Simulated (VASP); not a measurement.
# Ba2NF (R-3m) in VASP: single point with LDA

Aim: the single point of Ba2NF with LDA.

Everything below comes from runs of VASP 6.6.1. Logs are shortened: lines on timing, memory, paths and dates and some standing lists are left out, and cuts for length are marked.

## Step 1: The cell of the first run

The structure is trigonal, space group R-3m (No. 166). Conventional cell: a = 3.912 Å, b = 3.912 Å, c = 19.117 Å, α = 90.00°, β = 90.00°, γ = 120.00°. Within 4.1 Å of Ba (site symmetry 3m) lie 3 N at 2.70 Å and 3 F at 2.83 Å and 12 Ba at 3.72 to 4.10 Å. Within 3.6 Å of N (site symmetry -3m) lie 6 Ba at 2.70 Å. Within 3.7 Å of F (site symmetry -3m) lie 6 Ba at 2.83 Å.

## Step 2: Single point, LDA

The input, INCAR:

```
PREC = Accurate ; ENCUT = 520
EDIFF = 1E-6 ; ISMEAR = -1
SIGMA = 0.026 ; LREAL = F
LASPH = T ; NELM = 80
ALGO = Normal ; ISIF = 2
LWAVE = F ; LCHARG = T
GGA = CA ; LELF = T
LVHAR = T ; NBANDS = 24
```

The input, KPOINTS:

```
regular mesh
0
Gamma
  12 12 12
```

The input, POSCAR:

```
Ba2NF
1.0
    1.9561511381      1.1293843861      6.3724191627
   -1.9561511381      1.1293843861      6.3724191627
    0.0000000000     -2.2587687723      6.3724191627
Ba N F
2 1 1
Direct
    0.7560557648      0.7560557648      0.7560557648
    0.2439442352      0.2439442352      0.2439442352
    0.5000000000      0.5000000000      0.5000000000
    1.0000000000      0.0000000000      0.0000000000
```

Potentials or basis: VASP PAW LDA potentials, release 64 (Ba_sv, N, F).

On the command line:

```bash
> cat potpaw_LDA.64/Ba_sv/POTCAR potpaw_LDA.64/N/POTCAR potpaw_LDA.64/F/POTCAR > POTCAR
> mpirun -np 1 vasp_std > vasp.out
```

OUTCAR:

```text
PREC = Accurate
   ENCUT = 520
   EDIFF = 1E-6
   ISMEAR = -1
   LREAL = F
   LASPH = T
   NELM = 80
   ISIF = 2
   GGA = CA

 ion  position               nearest neighbor table
   1  0.756  0.756  0.756-   3 2.70   3 2.70   3 2.70   4 2.83   4 2.83   4 2.83   2 3.72   2 3.72
                             2 3.72   2 4.10   2 4.10   2 4.10
   2  0.244  0.244  0.244-   3 2.70   3 2.70   3 2.70   4 2.83   4 2.83   4 2.83   1 3.72   1 3.72
                             1 3.72   1 4.10   1 4.10   1 4.10
   3  0.500  0.500  0.500-   2 2.70   1 2.70   2 2.70   2 2.70   1 2.70   1 2.70
   4  0.000  0.000  0.000-   1 2.83   2 2.83   1 2.83   1 2.83   2 2.83   2 2.83

  LATTYP: Found a trigonal (rhomboedric) cell.
 ALAT       =     6.7608995224
 COS(alpha) =     0.8325728650

  Lattice vectors:

 A1 = (   1.9561511381,   1.1293843861,   6.3724191627)
 A2 = (  -1.9561511381,   1.1293843861,   6.3724191627)
 A3 = (   0.0000000000,  -2.2587687723,   6.3724191627)

Analysis of symmetry for initial positions (statically):
=====================================================================
 Subroutine PRICEL returns:
 Original cell was already a primitive cell.

 Routine SETGRP: Setting up the symmetry group for a
 trigonal (rhombohedral) supercell.

 Subroutine GETGRP returns: Found 12 space group operations
 (whereof 12 operations were pure point group operations)
 out of a pool of 12 trial point group operations.

The static configuration has the point symmetry D_3d.

Analysis of symmetry for dynamics (positions and initial velocities):
=====================================================================
 Subroutine PRICEL returns:
 Original cell was already a primitive cell.

 Routine SETGRP: Setting up the symmetry group for a
 trigonal (rhombohedral) supercell.

 Subroutine GETGRP returns: Found 12 space group operations
 (whereof 12 operations were pure point group operations)
 out of a pool of 12 trial point group operations.

The dynamic configuration has the point symmetry D_3d.

 Subroutine INISYM returns: Found 12 space group operations
 (whereof 12 operations are pure point group operations),
 and found     1 'primitive' translations

----------------------------------------------------------------------------------------

                                     Primitive cell

  volume of cell :      84.4695

  direct lattice vectors                    reciprocal lattice vectors
     1.956151138  1.129384386  6.372419163     0.255603972  0.147573022  0.052308758
    -1.956151138  1.129384386  6.372419163    -0.255603972  0.147573022  0.052308758
     0.000000000 -2.258768772  6.372419163     0.000000000 -0.295146044  0.052308758

  length of vectors
     6.760899522  6.760899522  6.760899522     0.299745548  0.299745548  0.299745548

  position of ions in fractional coordinates (direct lattice)
     0.756055765  0.756055765  0.756055765
     0.243944235  0.243944235  0.243944235
     0.500000000  0.500000000  0.500000000
     0.000000000  0.000000000  0.000000000

  ion indices of the primitive-cell ions
   primitive index   ion index
                 1           1
                 2           2
                 3           3
                 4           4

----------------------------------------------------------------------------------------

 KPOINTS: regular mesh

Automatic generation of k-mesh.
 Grid dimensions read from file:
 generate k-points for:   12   12   12

 Generating k-lattice:

  Cartesian coordinates                     Fractional coordinates (reciprocal lattice)
     0.021300331  0.012297752  0.004359063     0.083333333  0.000000000 -0.000000000
    -0.021300331  0.012297752  0.004359063     0.000000000  0.083333333 -0.000000000
     0.000000000 -0.024595504  0.004359063     0.000000000  0.000000000  0.083333333

  Length of vectors
     0.024978796  0.024978796  0.024978796

  Shift w.r.t. Gamma in fractional coordinates (k-lattice)
     0.000000000  0.000000000  0.000000000

 Subroutine IBZKPT returns following result:
 ===========================================

 Found    189 irreducible k-points:

 Following reciprocal coordinates:
            Coordinates               Weight
  0.000000  0.000000  0.000000      1.000000
  0.083333 -0.000000  0.000000      6.000000
  0.166667  0.000000 -0.000000      6.000000
  0.250000  0.000000  0.000000      6.000000
  0.333333 -0.000000  0.000000      6.000000
  0.416667 -0.000000  0.000000      6.000000
[... 16 lines left out ...]
  0.500000  0.166667  0.000000     12.000000
 -0.416667  0.166667 -0.000000     12.000000
 [... further k-points ...]
   k-points           NKPTS =    189   k-points in BZ     NKDIM =    189   number of bands    NBANDS=     24
   number of dos      NEDOS =    301   number of ions     NIONS =      4
   total plane-waves  NPLWV = 125000
   dimension x,y,z NGX =    50 NGY =   50 NGZ =   50
   dimension x,y,z NGXF=   100 NGYF=  100 NGZF=  100
   ions per type =               2   1   1
   NGX,Y,Z   is equivalent  to a cutoff of  12.29, 12.29, 12.29 a.u.
   NGXF,Y,Z  is equivalent  to a cutoff of  24.59, 24.59, 24.59 a.u.
 SYSTEM =  unknown system
   PREC   = accura    normal or accurate (medium, high low for compatibility)
   ISTART =      0    job   : 0-new  1-cont  2-samecut
   ICHARG =      2    charge: 1-file 2-atom 10-const
   ISPIN  =      1    spin polarized calculation?
   LNONCOLLINEAR =      F non collinear calculations
   LSORBIT =      F    spin-orbit coupling
   LASPH  =      T    aspherical Exc in radial PAW
   ENCUT  =  520.0 eV  38.22 Ry    6.18 a.u.  12.57 12.57 12.57*2*pi/ulx,y,z
   NELM   =     80;   NELMIN=  2; NELMDL= -5     # of ELM steps
   EDIFF  = 0.1E-05   stopping-criterion for ELM
   LREAL  =      F    real-space projection
   EDIFFG = 0.1E-04   stopping-criterion for IOM
   NSW    =      0    number of steps for IOM
   IBRION =     -1    ionic relax: 0-MD 1-quasi-New 2-CG
   NFREE  =      0    steps in history (QN), initial steepest desc. (CG)
   ISIF   =      2    stress and relaxation
   ISYM   =      2    0-nonsym 1-usesym 2-fastsym
   POTIM  = 0.5000    time-step for ionic-motion
   TEBEG  =    0.0;   TEEND  =   0.0 temperature during run
   PSTRESS=    0.0 pullay stress
   NELECT =      32.0000    total number of electrons
   NUPDOWN=      -1.0000    fix difference up-down
   EMIN   =  10.00;   EMAX   =-10.00  energy-range for DOS
   EFERMI =   0.00;   METHOD = LEGACY
   ISMEAR =    -1;   SIGMA  =   0.03  broadening in eV -4-tet -1-fermi 0-gaus
   EFERMI_NEDOS =   21; number of points for ismear=-14 and -15
   IALGO  =     38    algorithm
   IMIX   =      4    mixing-type and parameters
     AMIX     =   0.40;   BMIX     =  1.00
     AMIX_MAG =   1.60;   BMIX_MAG =  1.00
  volume/ion in A,a.u.               =      21.12       142.51
  Fermi-wavevector in a.u.,A,eV,Ry     =   1.184563  2.238500 19.091558  1.403190
  Thomas-Fermi vector in A             =   2.320775
   LORBIT       =      0    0 simple, 1 ext, 2 COOP (PROOUT), +10 PAW based schemes
   GGA     = CA    functional components
   LHFCALC =     F    Hartree Fock is set to
   AEXX    =    0.0000 exact exchange contribution
   IVDW    =     0    specifies the selected vdW correction
   LEPSILON=     F    determine dielectric tensor
   LRPA    =     F    only Hartree local field effects (RPA)
 non-spin polarized calculation
  energy-cutoff  :      520.00
  volume of cell :       84.47
 maximum number of plane-waves:      2298
   NGX = 25   NGY = 25   NGZ = 25

 number of electron      32.0000005 magnetization

 Free energy of the ion-electron system (eV)
  ---------------------------------------------------
  ext. energy  EPLUGINS =         0.00000000
  ---------------------------------------------------
  free energy    TOTEN  =       -23.09926599 eV

  energy without entropy =      -23.09926590  energy(sigma->0) =      -23.09926595

 E-fermi :   3.1820     XC(G=0): -10.0905

 val. band max:        2.8327951052   @ k =   0.5000   0.5000   0.0000
 cond. band min:       3.4576439973   @ k =   0.5000   0.5000   0.0000
 fundamental gap:      0.6248488921
 Fermi energy:         3.1819528730

 k-point     1 :       0.0000    0.0000    0.0000
  band No.  band energies     occupation
      1     -23.9956      2.00000
      2     -23.6472      2.00000
      3     -20.5811      2.00000
      4     -10.6012      2.00000
      5      -8.5909      2.00000
      6      -8.5909      2.00000
[... 16 lines left out ...]
     23       8.5885      0.00000
     24       9.0790      0.00000

 k-point     2 :       0.0833   -0.0000    0.0000
  band No.  band energies     occupation
      1     -23.9769      2.00000
      2     -23.6414      2.00000
      3     -20.5859      2.00000
      4     -10.5922      2.00000
      5      -8.7244      2.00000
      6      -8.6164      2.00000
[... 16 lines left out ...]
     23       8.6117      0.00000
     24       8.9983      0.00000

 k-point     3 :       0.1667    0.0000   -0.0000
  band No.  band energies     occupation
      1     -23.9244      2.00000
      2     -23.6260      2.00000
      3     -20.5998      2.00000
      4     -10.5647      2.00000
      5      -9.0614      2.00000
      6      -8.7648      2.00000
[... 16 lines left out ...]
     23       8.7624      0.00000
     24       9.5208      0.00000
[... 514 lines left out ...]
 k-point    23 :       0.5000    0.1667    0.0000
  band No.  band energies     occupation
      1     -23.6608      2.00000
      2     -23.5956      2.00000
      3     -20.6710      2.00000
      4     -10.6454      2.00000
      5      -9.5845      2.00000
      6      -9.4344      2.00000
[... 16 lines left out ...]
     23       9.8815      0.00000
     24      10.2111      0.00000

 k-point    24 :      -0.4167    0.1667   -0.0000
  band No.  band energies     occupation
      1     -23.6329      2.00000
      2     -23.5994      2.00000
      3     -20.6774      2.00000
      4     -10.6630      2.00000
      5      -9.6496      2.00000
      6      -9.4066      2.00000
[... 16 lines left out ...]
     23       9.9385      0.00000
     24      10.4490      0.00000

 [... further k-points ...]

------------------------ aborting loop because EDIFF is reached ----------------------------------------

  FORCE on cell =-STRESS in cart. coord.  units (eV):
  Direction    XX          YY          ZZ          XY          YZ          ZX
  --------------------------------------------------------------------------------------
  -------------------------------------------------------------------------------------
  Total        1.1753002      1.1753002      1.5790277     -0.0000000     -0.0000000      0.0000000
  in kB       22.2925433     22.2925433     29.9502577     -0.0000000     -0.0000000      0.0000000
  external PRESSURE =      24.8451148 kB  Pullay stress =       0.0000000 kB

 VOLUME and BASIS-vectors are now :
 -----------------------------------------------------------------------------
  energy-cutoff  :      520.00
  volume of cell :       84.47
      direct lattice vectors                 reciprocal lattice vectors
     1.956151138  1.129384386  6.372419163     0.255603972  0.147573022  0.052308758
    -1.956151138  1.129384386  6.372419163    -0.255603972  0.147573022  0.052308758
     0.000000000 -2.258768772  6.372419163     0.000000000 -0.295146044  0.052308758

 POSITION                                       TOTAL-FORCE (eV/Angst)
 -----------------------------------------------------------------------------------
      0.00000     -0.00000     14.45371         0.000000      0.000000     -0.177717
      0.00000     -0.00000      4.66354         0.000000     -0.000000      0.177717
      0.00000     -0.00000      9.55863         0.000000      0.000000     -0.000000
      0.00000      0.00000      0.00000         0.000000      0.000000     -0.000000
 -----------------------------------------------------------------------------------
    total drift:                                0.000000      0.000000     -0.000000

  FREE ENERGIE OF THE ION-ELECTRON SYSTEM (eV)
  ---------------------------------------------------
  free  energy   TOTEN  =       -23.0992659867 eV

  energy  without entropy=      -23.0992659041  energy(sigma->0) =      -23.09926595
```

Run time: 21 min. Hardware: 1 thread of Intel Xeon Platinum 8259CL at 2.50GHz (Skylake/Cascade Lake), shared host; peak memory 0.55 GiB.

Results:

```yaml
Free_energy: -23.0993 eV
Pressure: 2.5 GPa
Largest_force: 0.178 eV/Å
Band_gap_on_the_k_mesh: 0.62 eV
```

Forces on the atoms (eV/Å):
```
Ba   0.000  0.000 -0.178
Ba   0.000  0.000  0.178
N    0.000  0.000  0.000
F    0.000  0.000  0.000
```

Stress tensor (GPa, compression positive):
```
2.23 0.00 0.00
0.00 2.23 0.00
0.00 0.00 3.00
```

Caveat: semilocal functionals underestimate gaps, and a narrow one can read as zero; spin-orbit coupling is left out, which moves the levels of the heavy elements. A k mesh can miss the band edges.
